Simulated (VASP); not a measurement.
# PrMnIn (P-6m2) in VASP: reference runs

How does PrMnIn come out in PBE? The cell is run as given.

Everything below comes from runs of VASP 6.6.1. Logs are shortened: lines on timing, memory, paths and dates and some standing lists are left out, and cuts for length are marked.

## Step 1: The structure

The structure is hexagonal, space group P-6m2 (No. 187). The conventional cell has a = 4.840 Å, b = 4.840 Å, c = 3.780 Å, α = 90.00°, β = 90.00°, γ = 120.00°. Pr (site symmetry -6m2) is surrounded by 6 In at 3.37 Å and 6 Mn at 3.37 Å and 2 Pr at 3.78 Å. In (site symmetry -6m2) has 3 Mn at 2.79 Å as nearest neighbours. Mn (site symmetry -6m2) is surrounded by 3 In at 2.79 Å.

The cell comes from a database or a generator and needn't be the stable form of this composition.

## Step 2: Single point, PBE, collinear spin, ferromagnetic start

Input file INCAR:

```
ALGO = Normal
EDIFF = 1E-7
ENCUT = 520
GGA = PE
ISIF = 2
ISMEAR = -1
ISPIN = 2
LASPH = T
LCHARG = T
LELF = T
LMAXMIX = 6
LORBIT = 11
LREAL = F
LVHAR = T
LWAVE = F
MAGMOM = 2 0 4
NBANDS = 30
NELM = 100
PREC = Accurate
SIGMA = 0.05
```

Input file KPOINTS:

```
k-points
0
Gamma
  6 6 7
```

Input file POSCAR:

```
PrMnIn
1.0
    4.8398082793      0.0000000000      0.0000000000
   -2.4199041397      4.1913969194      0.0000000000
    0.0000000000      0.0000000000      3.7802780000
Pr In Mn
1 1 1
Direct
    0.0000000000      0.0000000000      0.0000000000
    0.6666666667      0.3333333333      0.5000000000
    0.3333333333      0.6666666667      0.5000000000
```

Potentials or basis: VASP PAW PBE potentials, release 64 (Pr, In_d, Mn_pv).

Started as:

```sh
cat potpaw_PBE.64/Pr/POTCAR potpaw_PBE.64/In_d/POTCAR potpaw_PBE.64/Mn_pv/POTCAR > POTCAR
mpirun -np 1 vasp_std > vasp.out
```

OUTCAR:

```text
EDIFF = 1E-7
   ENCUT = 520
   GGA = PE
   ISIF = 2
   ISMEAR = -1
   ISPIN = 2
   LASPH = T
   LORBIT = 11
   LREAL = F
   NELM = 100
   PREC = Accurate

 ion  position               nearest neighbor table
   1  0.000  0.000  0.000-   2 3.37   2 3.37   2 3.37   2 3.37   2 3.37   2 3.37
   2  0.667  0.333  0.500-   3 2.79   3 2.79   3 2.79   1 3.37   1 3.37   1 3.37   1 3.37   1 3.37
                             1 3.37
   3  0.333  0.667  0.500-   2 2.79   2 2.79   2 2.79

  LATTYP: Found a hexagonal cell.
 ALAT       =     4.8398082793
 C/A-ratio  =     0.7810801135

  Lattice vectors:

 A1 = (   4.8398082793,   0.0000000000,   0.0000000000)
 A2 = (  -2.4199041397,   4.1913969194,   0.0000000000)
 A3 = (   0.0000000000,   0.0000000000,   3.7802780000)

Analysis of symmetry for initial positions (statically):
=====================================================================
 Subroutine PRICEL returns:
 Original cell was already a primitive cell.

 Routine SETGRP: Setting up the symmetry group for a
 hexagonal supercell.

 Subroutine GETGRP returns: Found 12 space group operations
 (whereof 12 operations were pure point group operations)
 out of a pool of 24 trial point group operations.

The static configuration has the point symmetry D_3h.

Analysis of symmetry for dynamics (positions and initial velocities):
=====================================================================
 Subroutine PRICEL returns:
 Original cell was already a primitive cell.

 Routine SETGRP: Setting up the symmetry group for a
 hexagonal supercell.

 Subroutine GETGRP returns: Found 12 space group operations
 (whereof 12 operations were pure point group operations)
 out of a pool of 24 trial point group operations.

The dynamic configuration has the point symmetry D_3h.

Analysis of structural, dynamic, and magnetic symmetry:
=====================================================================
 Subroutine PRICEL returns:
 Original cell was already a primitive cell.

 Routine SETGRP: Setting up the symmetry group for a
 hexagonal supercell.

 Subroutine GETGRP returns: Found 12 space group operations
 (whereof 12 operations were pure point group operations)
 out of a pool of 24 trial point group operations.

The overall configuration has the point symmetry D_3h.

 Subroutine INISYM returns: Found 12 space group operations
 (whereof 12 operations are pure point group operations),
 and found     1 'primitive' translations

----------------------------------------------------------------------------------------

                                     Primitive cell

  volume of cell :      76.6850

  direct lattice vectors                    reciprocal lattice vectors
     4.839808279  0.000000000  0.000000000     0.206619755  0.119291971  0.000000000
    -2.419904140  4.191396919  0.000000000     0.000000000  0.238583942  0.000000000
     0.000000000  0.000000000  3.780278000     0.000000000  0.000000000  0.264530810

  length of vectors
     4.839808279  4.839808279  3.780278000     0.238583942  0.238583942  0.264530810

  position of ions in fractional coordinates (direct lattice)
     0.000000000  0.000000000  0.000000000
     0.666666667  0.333333333  0.500000000
     0.333333333  0.666666667  0.500000000

  ion indices of the primitive-cell ions
   primitive index   ion index
                 1           1
                 2           2
                 3           3

----------------------------------------------------------------------------------------

 KPOINTS: k-points

Automatic generation of k-mesh.
 Grid dimensions read from file:
 generate k-points for:    6    6    7

 Generating k-lattice:

  Cartesian coordinates                     Fractional coordinates (reciprocal lattice)
     0.034436626  0.019881995  0.000000000     0.166666667  0.000000000  0.000000000
     0.000000000  0.039763990  0.000000000     0.000000000  0.166666667  0.000000000
     0.000000000  0.000000000  0.037790116     0.000000000  0.000000000  0.142857143

  Length of vectors
     0.039763990  0.039763990  0.037790116

  Shift w.r.t. Gamma in fractional coordinates (k-lattice)
     0.000000000  0.000000000  0.000000000

 Subroutine IBZKPT returns following result:
 ===========================================

 Found     28 irreducible k-points:

 Following reciprocal coordinates:
            Coordinates               Weight
  0.000000  0.000000  0.000000      1.000000
  0.166667  0.000000  0.000000      6.000000
  0.333333  0.000000  0.000000      6.000000
  0.500000 -0.000000  0.000000      3.000000
  0.166667  0.166667  0.000000      6.000000
  0.333333  0.166667  0.000000     12.000000
[... 16 lines left out ...]
  0.166667  0.000000  0.428571     12.000000
  0.333333  0.000000  0.428571     12.000000
 [... further k-points ...]
   k-points           NKPTS =     28   k-points in BZ     NKDIM =     28   number of bands    NBANDS=     30
   number of dos      NEDOS =    301   number of ions     NIONS =      3
   total plane-waves  NPLWV =  36288
   dimension x,y,z NGX =    36 NGY =   36 NGZ =   28
   dimension x,y,z NGXF=    72 NGYF=   72 NGZF=   56
   ions per type =               1   1   1
   NGX,Y,Z   is equivalent  to a cutoff of  12.37, 12.37, 12.31 a.u.
   NGXF,Y,Z  is equivalent  to a cutoff of  24.73, 24.73, 24.63 a.u.
 SYSTEM =  unknown system
   PREC   = accura    normal or accurate (medium, high low for compatibility)
   ISTART =      0    job   : 0-new  1-cont  2-samecut
   ICHARG =      2    charge: 1-file 2-atom 10-const
   ISPIN  =      2    spin polarized calculation?
   LNONCOLLINEAR =      F non collinear calculations
   LSORBIT =      F    spin-orbit coupling
   LASPH  =      T    aspherical Exc in radial PAW
   ENCUT  =  520.0 eV  38.22 Ry    6.18 a.u.   9.00  9.00  7.03*2*pi/ulx,y,z
   NELM   =    100;   NELMIN=  2; NELMDL= -5     # of ELM steps
   EDIFF  = 0.1E-06   stopping-criterion for ELM
   LREAL  =      F    real-space projection
   EDIFFG = 0.1E-05   stopping-criterion for IOM
   NSW    =      0    number of steps for IOM
   IBRION =     -1    ionic relax: 0-MD 1-quasi-New 2-CG
   NFREE  =      0    steps in history (QN), initial steepest desc. (CG)
   ISIF   =      2    stress and relaxation
   ISYM   =      2    0-nonsym 1-usesym 2-fastsym
   POTIM  = 0.5000    time-step for ionic-motion
   TEBEG  =    0.0;   TEEND  =   0.0 temperature during run
   PSTRESS=    0.0 pullay stress
   NELECT =      39.0000    total number of electrons
   NUPDOWN=      -1.0000    fix difference up-down
   EMIN   =  10.00;   EMAX   =-10.00  energy-range for DOS
   EFERMI =   0.00;   METHOD = LEGACY
   ISMEAR =    -1;   SIGMA  =   0.05  broadening in eV -4-tet -1-fermi 0-gaus
   EFERMI_NEDOS =   21; number of points for ismear=-14 and -15
   IALGO  =     38    algorithm
   IMIX   =      4    mixing-type and parameters
     AMIX     =   0.40;   BMIX     =  1.00
     AMIX_MAG =   1.60;   BMIX_MAG =  1.00
  volume/ion in A,a.u.               =      25.56       172.50
  Fermi-wavevector in a.u.,A,eV,Ry     =   1.306751  2.469401 23.233280  1.707598
  Thomas-Fermi vector in A             =   2.437532
   LORBIT       =     11    0 simple, 1 ext, 2 COOP (PROOUT), +10 PAW based schemes
   GGA     = PE    functional components
   LHFCALC =     F    Hartree Fock is set to
   AEXX    =    0.0000 exact exchange contribution
   IVDW    =     0    specifies the selected vdW correction
   LEPSILON=     F    determine dielectric tensor
   LRPA    =     F    only Hartree local field effects (RPA)
 spin polarized calculation
  energy-cutoff  :      520.00
  volume of cell :       76.69
 maximum number of plane-waves:      2091
 NGX is ok and might be reduce to    36
   NGX = 17   NGY = 17   NGZ = 15

 number of electron      39.0000004 magnetization      -0.2284640

 number of electron      39.0000004 magnetization       1.2662075

 Free energy of the ion-electron system (eV)
  ---------------------------------------------------
  ext. energy  EPLUGINS =         0.00000000
  ---------------------------------------------------
  free energy    TOTEN  =       -17.24812164 eV

  energy without entropy =      -17.14920096  energy(sigma->0) =      -17.19866130

 E-fermi :   6.4722     XC(G=0): -10.3900

 val. band max:        6.4719977083   @ k =   0.3333   0.0000   0.4286
 cond. band min:       6.4748665291   @ k =   0.5000  -0.0000   0.4286
 fundamental gap:      0.0028688208
 Fermi energy:         6.4722179347

 spin component 1

 k-point     1 :       0.0000    0.0000    0.0000
  band No.  band energies     occupation
      1     -43.5242      1.00000
      2     -43.5242      1.00000
      3     -43.5218      1.00000
      4     -28.3859      1.00000
      5     -10.6243      1.00000
      6     -10.6243      1.00000
[... 781 lines left out ...]
     29       8.6100      0.00000
     30       9.8416      0.00000

 [... further k-points ...]

 spin component 2

 k-point     1 :       0.0000    0.0000    0.0000
  band No.  band energies     occupation
      1     -39.5948      1.00000
      2     -39.5948      1.00000
      3     -39.5567      1.00000
      4     -29.4652      1.00000
      5     -11.4625      1.00000
      6     -11.4625      1.00000
[... 781 lines left out ...]
     29       8.2365      0.00000
     30       9.7168      0.00000

 [... further k-points ...]

------------------------ aborting loop because EDIFF is reached ----------------------------------------

  FORCE on cell =-STRESS in cart. coord.  units (eV):
  Direction    XX          YY          ZZ          XY          YZ          ZX
  --------------------------------------------------------------------------------------
  -------------------------------------------------------------------------------------
  Total       -0.3624666     -0.3624666     -1.2265416      0.0000000      0.0000000      0.0000000
  in kB       -7.5729985     -7.5729985    -25.6260795      0.0000000      0.0000000      0.0000000
  external PRESSURE =     -13.5906921 kB  Pullay stress =       0.0000000 kB

 VOLUME and BASIS-vectors are now :
 -----------------------------------------------------------------------------
  energy-cutoff  :      520.00
  volume of cell :       76.69
      direct lattice vectors                 reciprocal lattice vectors
     4.839808279  0.000000000  0.000000000     0.206619755  0.119291971  0.000000000
    -2.419904140  4.191396919  0.000000000     0.000000000  0.238583942  0.000000000
     0.000000000  0.000000000  3.780278000     0.000000000  0.000000000  0.264530810

 POSITION                                       TOTAL-FORCE (eV/Angst)
 -----------------------------------------------------------------------------------
      0.00000      0.00000      0.00000        -0.000000      0.000000      0.000000
      2.41990      1.39713      1.89014        -0.000000      0.000000      0.000000
     -0.00000      2.79426      1.89014         0.000000      0.000000      0.000000
 -----------------------------------------------------------------------------------
    total drift:                               -0.000001      0.000000     -0.000000

  FREE ENERGIE OF THE ION-ELECTRON SYSTEM (eV)
  ---------------------------------------------------
  free  energy   TOTEN  =       -17.2481216413 eV

  energy  without entropy=      -17.1492009646  energy(sigma->0) =      -17.19866130

 total charge

# of ion       s       p       d       f       tot
--------------------------------------------------
    1        1.967   5.340   0.500   2.149   9.956
    2        0.920   0.788   9.826   0.000  11.535
    3        0.331   6.174   4.916   0.000  11.421
--------------------------------------------------
tot          3.219  12.302  15.242   2.149  32.912

 magnetization (x)

# of ion       s       p       d       f       tot
--------------------------------------------------
    1        0.011   0.036  -0.132  -2.051  -2.136
    2        0.001  -0.044   0.001   0.000  -0.042
    3        0.050   0.027   3.689   0.000   3.765
--------------------------------------------------
tot          0.062   0.018   3.557  -2.051   1.587
```

Run time: 3.2 min. Hardware: 1 thread of AMD EPYC 9R45 (Zen 5), shared host; peak memory 0.27 GiB.

What came out:

| Property | Result |
| --- | --- |
| Free energy | -17.2481 eV |
| Pressure | -1.4 GPa |
| Band gap on the k mesh | none (metal or under the smearing width) |
| Net moment | 1.27 μB per cell |
| Site moments | Pr -2.14; In -0.04; Mn +3.77 μB |
| Valence electrons inside the program's atomic spheres | Pr 9.96; In 11.54; Mn 11.42 |

Stress tensor (GPa, compression positive):
```
-0.76  0.00  0.00
 0.00 -0.76  0.00
 0.00  0.00 -2.56
```

Levels at points of the mesh, in eV from the Fermi level:
Spin up:
```csv
k point,band 16,band 17,band 18,band 19,band 20,band 21,band 22,band 23,band 24,band 25
"(0.00, 0.00, 0.00)",-2.78,-2.44,-2.44,-0.27,-0.27,0.68,1.29,1.52,1.52,1.56
"(0.50, 0.00, 0.00)",-2.59,-2.47,-2.46,-2.39,0.09,0.63,1.49,1.52,1.56,1.58
```
Spin down:
```tsv
k point	band 17	band 18	band 19	band 20	band 21	band 22
(0.00, 0.00, 0.00)	-0.15	-0.04	-0.04	0.07	0.11	0.11
(0.50, 0.00, 0.00)	-0.16	-0.13	0.04	0.18	0.19	0.26
```

Caveat: the magnetic or orbital state may not be the lowest; spin-orbit coupling is left out, which moves the levels of the heavy elements; without U or exact exchange the f levels are misplaced, which can close gaps and shift moments and volumes.
